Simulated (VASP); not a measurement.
RuRh:

```
Rh Ru
1.0
     2.70942    0.00000    0.00000
    -1.35471    2.34642    0.00000
     0.00000    0.00000    4.29837
Rh Ru
1 1
Cartesian
  1.3547 0.7821 0.0000
  0.0000 0.0000 2.1492
```

The cell comes from a database or a generator and needn't be the stable form of this composition.

- Program: VASP 6.6.1
- Task: relaxation of cell and atoms
- Functional: LDA
- Potentials or basis: VASP PAW LDA potentials, release 64 (Rh_pv, Ru_pv)
- Cutoff: 600 eV
- k mesh: 10 × 10 × 6
- Occupations: fermi-dirac, width 0.05 eV
- Spin: no spin polarisation

At the start: pressure -10.9 GPa; volume 13.66 Å³/atom.

Q: How do energy, volume and symmetry change on relaxing?

A: Over 7 steps the energy falls by 16.3 meV/atom and the volume is 13.20 Å³/atom (-3.4 %); space group P-6m2 (No. 187, to 0.05 Å).

The path:
```csv
step,energy change (eV),largest force (eV/Å),pressure (GPa),volume (Å³)
1,0.0000,0.0000,-10.88,27.33
2,0.2980,0.0000,45.38,23.82
3,-0.0326,0.0000,-0.52,26.44
4,-0.0327,0.0000,-0.04,26.40
5,-0.0327,0.0000,0.18,26.38
6,-0.0327,0.0000,-0.42,26.43
7,-0.0327,0.0000,-0.03,26.40
```

Final structure:
```yaml
crystal:
  lattice:
    - [2.67963, 0.00000, 0.00000]
    - [-1.33982, 2.32063, 0.00000]
    - [0.00000, 0.00000, 4.24536]
  atoms:
    - { symbol: Rh, position: [0.66667, 0.33333, 0.00000] }
    - { symbol: Ru, position: [0.00000, 0.00000, 0.50000] }
```

The LDA cell relaxation behind this (2 atoms in its input) took 1.8 min (wall time) on one MPI rank of Intel Xeon Platinum 8488C (Sapphire Rapids). Command: `mpirun -np 1 vasp_std > vasp.out`. The host was shared with other jobs.
